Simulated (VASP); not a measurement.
# SeBr (Aea2) in VASP: single point with r2SCAN

Aim: the single point of SeBr with r2SCAN.

Everything below comes from runs of VASP 6.6.1. Logs are shortened: lines on timing, memory, paths and dates and some standing lists are left out, and cuts for length are marked.

## (1) The cell of the first run

Symmetry: Aea2, No. 41, orthorhombic system. The conventional cell has a = 13.931 Å, b = 6.678 Å, c = 5.257 Å, α = 90.00°, β = 90.00°, γ = 90.00°. Br (site symmetry 1) has 1 Se at 2.33 Å within 3.1 Å. Se (site symmetry 1) has 1 Se at 2.23 Å and 1 Br at 2.33 Å within 3.0 Å.

## (2) Single point, r2SCAN

POSCAR reads:

```
SeBr
1.0
  -13.9309622900      0.0000000000      0.0000000000
    0.0000000000     -3.3389156900      2.6284554300
    0.0000000000      3.3389156900      2.6284554300
Br Se
4 4
Direct
    0.8336100000      0.9389000000      0.0611000000
    0.1663900000      0.0611000000      0.9389000000
    0.6663900000      0.4389000000      0.5611000000
    0.3336100000      0.5611000000      0.4389000000
    0.9481600000      0.1849000000      0.4403000000
    0.0518400000      0.4403000000      0.1849000000
    0.5518400000      0.6849000000      0.9403000000
    0.4481600000      0.9403000000      0.6849000000
```

INCAR.step1 reads:

```
SYSTEM = SeBr
PREC = Accurate ; ENCUT = 520
ISMEAR = -1 ; SIGMA = 0.1
LREAL = .False. ; LASPH = .True.
NELM = 100 ; NBANDS = 36
GGA = PE ; ALGO = Normal
EDIFF = 1E-4 ; LWAVE = .True.
LCHARG = .False.
```

INCAR.step2 reads:

```
SYSTEM = SeBr
PREC = Accurate ; ENCUT = 520
EDIFF = 1E-6 ; ISMEAR = -1
SIGMA = 0.1 ; LREAL = .False.
LASPH = .True. ; NELM = 100
ALGO = Normal ; ISIF = 2
LWAVE = .False. ; LCHARG = .False.
METAGGA = R2SCAN ; LMIXTAU = .True.
NBANDS = 36 ; ISTART = 1
```

KPOINTS reads:

```
regular mesh
0
Gamma
  2 6 6
  0 0 0
```

Potentials or basis: VASP PAW PBE potentials, release 64 (Br, Se).

Run with:

```sh
$ cat potpaw_PBE.64/Br/POTCAR potpaw_PBE.64/Se/POTCAR > POTCAR
$ cp INCAR.step1 INCAR
$ mpirun -np 1 vasp_std > vasp.out
$ cp INCAR.step2 INCAR
$ mpirun -np 1 vasp_std > vasp.out
```

OUTCAR:

```text
SYSTEM = SeBr
   PREC = Accurate
   ENCUT = 520
   EDIFF = 1E-6
   ISMEAR = -1
   LREAL = .False.
   LASPH = .True.
   NELM = 100
   ISIF = 2
   METAGGA = R2SCAN
   ISTART = 1

 ion  position               nearest neighbor table
   1  0.834  0.939  0.061-   5 2.33
   2  0.166  0.061  0.939-   6 2.33
   3  0.666  0.439  0.561-   7 2.33
   4  0.334  0.561  0.439-   8 2.33
   5  0.948  0.185  0.440-   6 2.23   1 2.33
   6  0.052  0.440  0.185-   5 2.23   2 2.33
   7  0.552  0.685  0.940-   8 2.23   3 2.33
   8  0.448  0.940  0.685-   7 2.23   4 2.33

  LATTYP: Found a base centered orthorhombic cell.
 ALAT       =     5.2569108600
 B/A-ratio  =     1.2702957227
 C/A-ratio  =     2.6500282506

  Lattice vectors:

 A1 = (   0.0000000000,  -3.3389156900,   2.6284554300)
 A2 = (   0.0000000000,   3.3389156900,   2.6284554300)
 A3 = ( -13.9309622900,   0.0000000000,   0.0000000000)

Analysis of symmetry for initial positions (statically):
=====================================================================
 Subroutine PRICEL returns:
 Original cell was already a primitive cell.

 Routine SETGRP: Setting up the symmetry group for a
 base centered orthorhombic supercell.

 Subroutine GETGRP returns: Found  4 space group operations
 (whereof  2 operations were pure point group operations)
 out of a pool of  8 trial point group operations.

The static configuration has the point symmetry C_2 .
 The point group associated with its full space group is C_2v.

Analysis of symmetry for dynamics (positions and initial velocities):
=====================================================================
 Subroutine PRICEL returns:
 Original cell was already a primitive cell.

 Routine SETGRP: Setting up the symmetry group for a
 base centered orthorhombic supercell.

 Subroutine GETGRP returns: Found  4 space group operations
 (whereof  2 operations were pure point group operations)
 out of a pool of  8 trial point group operations.

The dynamic configuration has the point symmetry C_2 .
 The point group associated with its full space group is C_2v.

 Subroutine INISYM returns: Found  4 space group operations
 (whereof  2 operations are pure point group operations),
 and found     1 'primitive' translations

----------------------------------------------------------------------------------------

                                     Primitive cell

  volume of cell :     244.5216

  direct lattice vectors                    reciprocal lattice vectors
   -13.930962290  0.000000000  0.000000000    -0.071782550  0.000000000  0.000000000
     0.000000000 -3.338915690  2.628455430     0.000000000 -0.149749214  0.190225786
     0.000000000  3.338915690  2.628455430     0.000000000  0.149749214  0.190225786

  length of vectors
    13.930962290  4.249368886  4.249368886     0.071782550  0.242096420  0.242096420

  position of ions in fractional coordinates (direct lattice)
     0.833610000  0.938900000  0.061100000
     0.166390000  0.061100000  0.938900000
     0.666390000  0.438900000  0.561100000
     0.333610000  0.561100000  0.438900000
     0.948160000  0.184900000  0.440300000
     0.051840000  0.440300000  0.184900000
     0.551840000  0.684900000  0.940300000
     0.448160000  0.940300000  0.684900000

  ion indices of the primitive-cell ions
   primitive index   ion index
                 1           1
                 2           2
                 3           3
                 4           4
                 5           5
                 6           6
                 7           7
                 8           8

----------------------------------------------------------------------------------------

 KPOINTS: regular mesh

Automatic generation of k-mesh.
 Grid dimensions read from file:
 generate k-points for:    2    6    6

 Generating k-lattice:

  Cartesian coordinates                     Fractional coordinates (reciprocal lattice)
    -0.035891275  0.000000000  0.000000000     0.500000000  0.000000000  0.000000000
     0.000000000 -0.024958202  0.031704298     0.000000000  0.166666667  0.000000000
     0.000000000  0.024958202  0.031704298     0.000000000  0.000000000  0.166666667

  Length of vectors
     0.035891275  0.040349403  0.040349403

  Shift w.r.t. Gamma in fractional coordinates (k-lattice)
     0.000000000  0.000000000  0.000000000

 Subroutine IBZKPT returns following result:
 ===========================================

 Found     26 irreducible k-points:

 Following reciprocal coordinates:
            Coordinates               Weight
  0.000000  0.000000  0.000000      1.000000
  0.500000  0.000000  0.000000      1.000000
  0.000000  0.166667  0.000000      4.000000
  0.500000  0.166667  0.000000      4.000000
  0.000000  0.333333 -0.000000      4.000000
  0.500000  0.333333 -0.000000      4.000000
[... 16 lines left out ...]
  0.000000 -0.333333  0.333333      2.000000
  0.500000 -0.333333  0.333333      2.000000
 [... further k-points ...]
   k-points           NKPTS =     26   k-points in BZ     NKDIM =     26   number of bands    NBANDS=     36
   number of dos      NEDOS =    301   number of ions     NIONS =      8
   total plane-waves  NPLWV = 110592
   dimension x,y,z NGX =   108 NGY =   32 NGZ =   32
   dimension x,y,z NGXF=   216 NGYF=   64 NGZF=   64
   ions per type =               4   4
   NGX,Y,Z   is equivalent  to a cutoff of  12.89, 12.52, 12.52 a.u.
   NGXF,Y,Z  is equivalent  to a cutoff of  25.78, 25.04, 25.04 a.u.
 SYSTEM =  SeBr
   PREC   = accura    normal or accurate (medium, high low for compatibility)
   ISTART =      1    job   : 0-new  1-cont  2-samecut
   ICHARG =      0    charge: 1-file 2-atom 10-const
   ISPIN  =      1    spin polarized calculation?
   LNONCOLLINEAR =      F non collinear calculations
   LSORBIT =      F    spin-orbit coupling
   LASPH  =      T    aspherical Exc in radial PAW
   ENCUT  =  520.0 eV  38.22 Ry    6.18 a.u.  25.90  7.90  7.90*2*pi/ulx,y,z
   NELM   =    100;   NELMIN=  2; NELMDL=  0     # of ELM steps
   EDIFF  = 0.1E-05   stopping-criterion for ELM
   LREAL  =      F    real-space projection
   EDIFFG = 0.1E-04   stopping-criterion for IOM
   NSW    =      0    number of steps for IOM
   IBRION =     -1    ionic relax: 0-MD 1-quasi-New 2-CG
   NFREE  =      0    steps in history (QN), initial steepest desc. (CG)
   ISIF   =      2    stress and relaxation
   ISYM   =      2    0-nonsym 1-usesym 2-fastsym
   POTIM  = 0.5000    time-step for ionic-motion
   TEBEG  =    0.0;   TEEND  =   0.0 temperature during run
   PSTRESS=    0.0 pullay stress
   NELECT =      52.0000    total number of electrons
   NUPDOWN=      -1.0000    fix difference up-down
   EMIN   =  10.00;   EMAX   =-10.00  energy-range for DOS
   EFERMI =   0.00;   METHOD = LEGACY
   ISMEAR =    -1;   SIGMA  =   0.10  broadening in eV -4-tet -1-fermi 0-gaus
   EFERMI_NEDOS =   21; number of points for ismear=-14 and -15
   IALGO  =     38    algorithm
   IMIX   =      4    mixing-type and parameters
     AMIX     =   0.40;   BMIX     =  1.00
     AMIX_MAG =   1.60;   BMIX_MAG =  1.00
  volume/ion in A,a.u.               =      30.57       206.26
  Fermi-wavevector in a.u.,A,eV,Ry     =   0.977170  1.846584 12.991681  0.954862
  Thomas-Fermi vector in A             =   2.107847
   LORBIT       =      0    0 simple, 1 ext, 2 COOP (PROOUT), +10 PAW based schemes
   METAGGA = R2SCAN    functional components
   LHFCALC =     F    Hartree Fock is set to
   AEXX    =    0.0000 exact exchange contribution
   IVDW    =     0    specifies the selected vdW correction
   LEPSILON=     F    determine dielectric tensor
   LRPA    =     F    only Hartree local field effects (RPA)
 non-spin polarized calculation
  energy-cutoff  :      520.00
  volume of cell :      244.52
 maximum number of plane-waves:      6642
 NGX is ok and might be reduce to   108
   NGX = 51   NGY = 15   NGZ = 15

 number of electron      52.0000011 magnetization

 Free energy of the ion-electron system (eV)
  ---------------------------------------------------
  ext. energy  EPLUGINS =         0.00000000
  ---------------------------------------------------
  free energy    TOTEN  =      -110.95524250 eV

  energy without entropy =     -110.95517425  energy(sigma->0) =     -110.95520838

 E-fermi :   1.6820     XC(G=0):  -8.6966

 val. band max:        0.6438855147   @ k =   0.0000   0.1667   0.1667
 cond. band min:       2.6120455814   @ k =   0.0000   0.0000   0.0000
 fundamental gap:      1.9681600667
 Fermi energy:         1.6820379644

 k-point     1 :       0.0000    0.0000    0.0000
  band No.  band energies     occupation
      1     -15.9433      2.00000
      2     -15.8004      2.00000
      3     -15.0954      2.00000
      4     -14.7821      2.00000
      5     -13.1970      2.00000
      6     -12.9479      2.00000
[... 28 lines left out ...]
     35       8.5122      0.00000
     36       8.9491      0.00000

 k-point     2 :       0.5000    0.0000    0.0000
  band No.  band energies     occupation
      1     -15.8811      2.00000
      2     -15.8811      2.00000
      3     -14.9360      2.00000
      4     -14.9360      2.00000
      5     -13.0668      2.00000
      6     -13.0668      2.00000
[... 28 lines left out ...]
     35       8.6785      0.00000
     36       8.6790      0.00000

 k-point     3 :       0.0000    0.1667    0.0000
  band No.  band energies     occupation
      1     -15.8736      2.00000
      2     -15.7449      2.00000
      3     -15.0478      2.00000
      4     -14.7730      2.00000
      5     -13.1869      2.00000
      6     -12.9789      2.00000
[... 28 lines left out ...]
     35       8.5689      0.00000
     36       8.6243      0.00000
[... 742 lines left out ...]
 k-point    23 :       0.0000   -0.3333    0.3333
  band No.  band energies     occupation
      1     -15.6005      2.00000
      2     -15.4789      2.00000
      3     -14.9191      2.00000
      4     -14.6922      2.00000
      5     -13.1092      2.00000
      6     -12.9715      2.00000
[... 28 lines left out ...]
     35       8.5641      0.00000
     36       8.8771      0.00000

 k-point    24 :       0.5000   -0.3333    0.3333
  band No.  band energies     occupation
      1     -15.5475      2.00000
      2     -15.5475      2.00000
      3     -14.8004      2.00000
      4     -14.8004      2.00000
      5     -13.0379      2.00000
      6     -13.0379      2.00000
[... 28 lines left out ...]
     35       8.8278      0.00000
     36       8.8278      0.00000

 [... further k-points ...]

------------------------ aborting loop because EDIFF is reached ----------------------------------------

  FORCE on cell =-STRESS in cart. coord.  units (eV):
  Direction    XX          YY          ZZ          XY          YZ          ZX
  --------------------------------------------------------------------------------------
  -------------------------------------------------------------------------------------
  Total        5.6426947      2.4293657      4.0496573      0.0000000      0.0000000      0.0000000
  in kB       36.9725970     15.9179191     26.5345468      0.0000000      0.0000000      0.0000000
  external PRESSURE =      26.4750210 kB  Pullay stress =       0.0000000 kB

 VOLUME and BASIS-vectors are now :
 -----------------------------------------------------------------------------
  energy-cutoff  :      520.00
  volume of cell :      244.52
      direct lattice vectors                 reciprocal lattice vectors
   -13.930962290  0.000000000  0.000000000    -0.071782550  0.000000000  0.000000000
     0.000000000 -3.338915690  2.628455430     0.000000000 -0.149749214  0.190225786
     0.000000000  3.338915690  2.628455430     0.000000000  0.149749214  0.190225786

 POSITION                                       TOTAL-FORCE (eV/Angst)
 -----------------------------------------------------------------------------------
    -11.61299     -2.93090      2.62846         0.518843     -0.061543     -0.461297
     -2.31797      2.93090      2.62846        -0.518843      0.061543     -0.461297
     -9.28345      0.40802      2.62846        -0.518843     -0.061543     -0.461297
     -4.64751     -0.40802      2.62846         0.518843      0.061543     -0.461297
    -13.20878      0.85276      1.64331        -0.151259      0.348344      0.461297
     -0.72218     -0.85276      1.64331         0.151259     -0.348344      0.461297
     -7.68766      0.85276      4.27177         0.151259      0.348344      0.461297
     -6.24330     -0.85276      4.27177        -0.151259     -0.348344      0.461297
 -----------------------------------------------------------------------------------
    total drift:                               -0.000000      0.000000     -0.001036

  FREE ENERGIE OF THE ION-ELECTRON SYSTEM (eV)
  ---------------------------------------------------
  free  energy   TOTEN  =      -110.9552425041 eV

  energy  without entropy=     -110.9551742487  energy(sigma->0) =     -110.95520838
```

It took 5.3 min on 1 thread of Intel Xeon 6975P-C (Granite Rapids), shared host; peak memory 0.47 GiB.

Results:

- Free energy: -110.9552 eV
- Pressure: 2.6 GPa
- Largest force: 0.697 eV/Å
- Band gap on the k mesh: 1.97 eV (least direct gap 2.10 eV)

Forces in eV/Å, atoms in the order of the input:
```
Br   0.519 -0.062 -0.461
Br  -0.519  0.062 -0.461
Br  -0.519 -0.062 -0.461
Br   0.519  0.062 -0.461
Se  -0.151  0.348  0.461
Se   0.151 -0.348  0.461
Se   0.151  0.348  0.461
Se  -0.151 -0.348  0.461
```

Stress tensor (GPa, compression positive):
```
3.70 0.00 0.00
0.00 1.59 0.00
0.00 0.00 2.65
```

Caveat: the PAW data sets were made with another functional, which shifts forces and pressure a little.
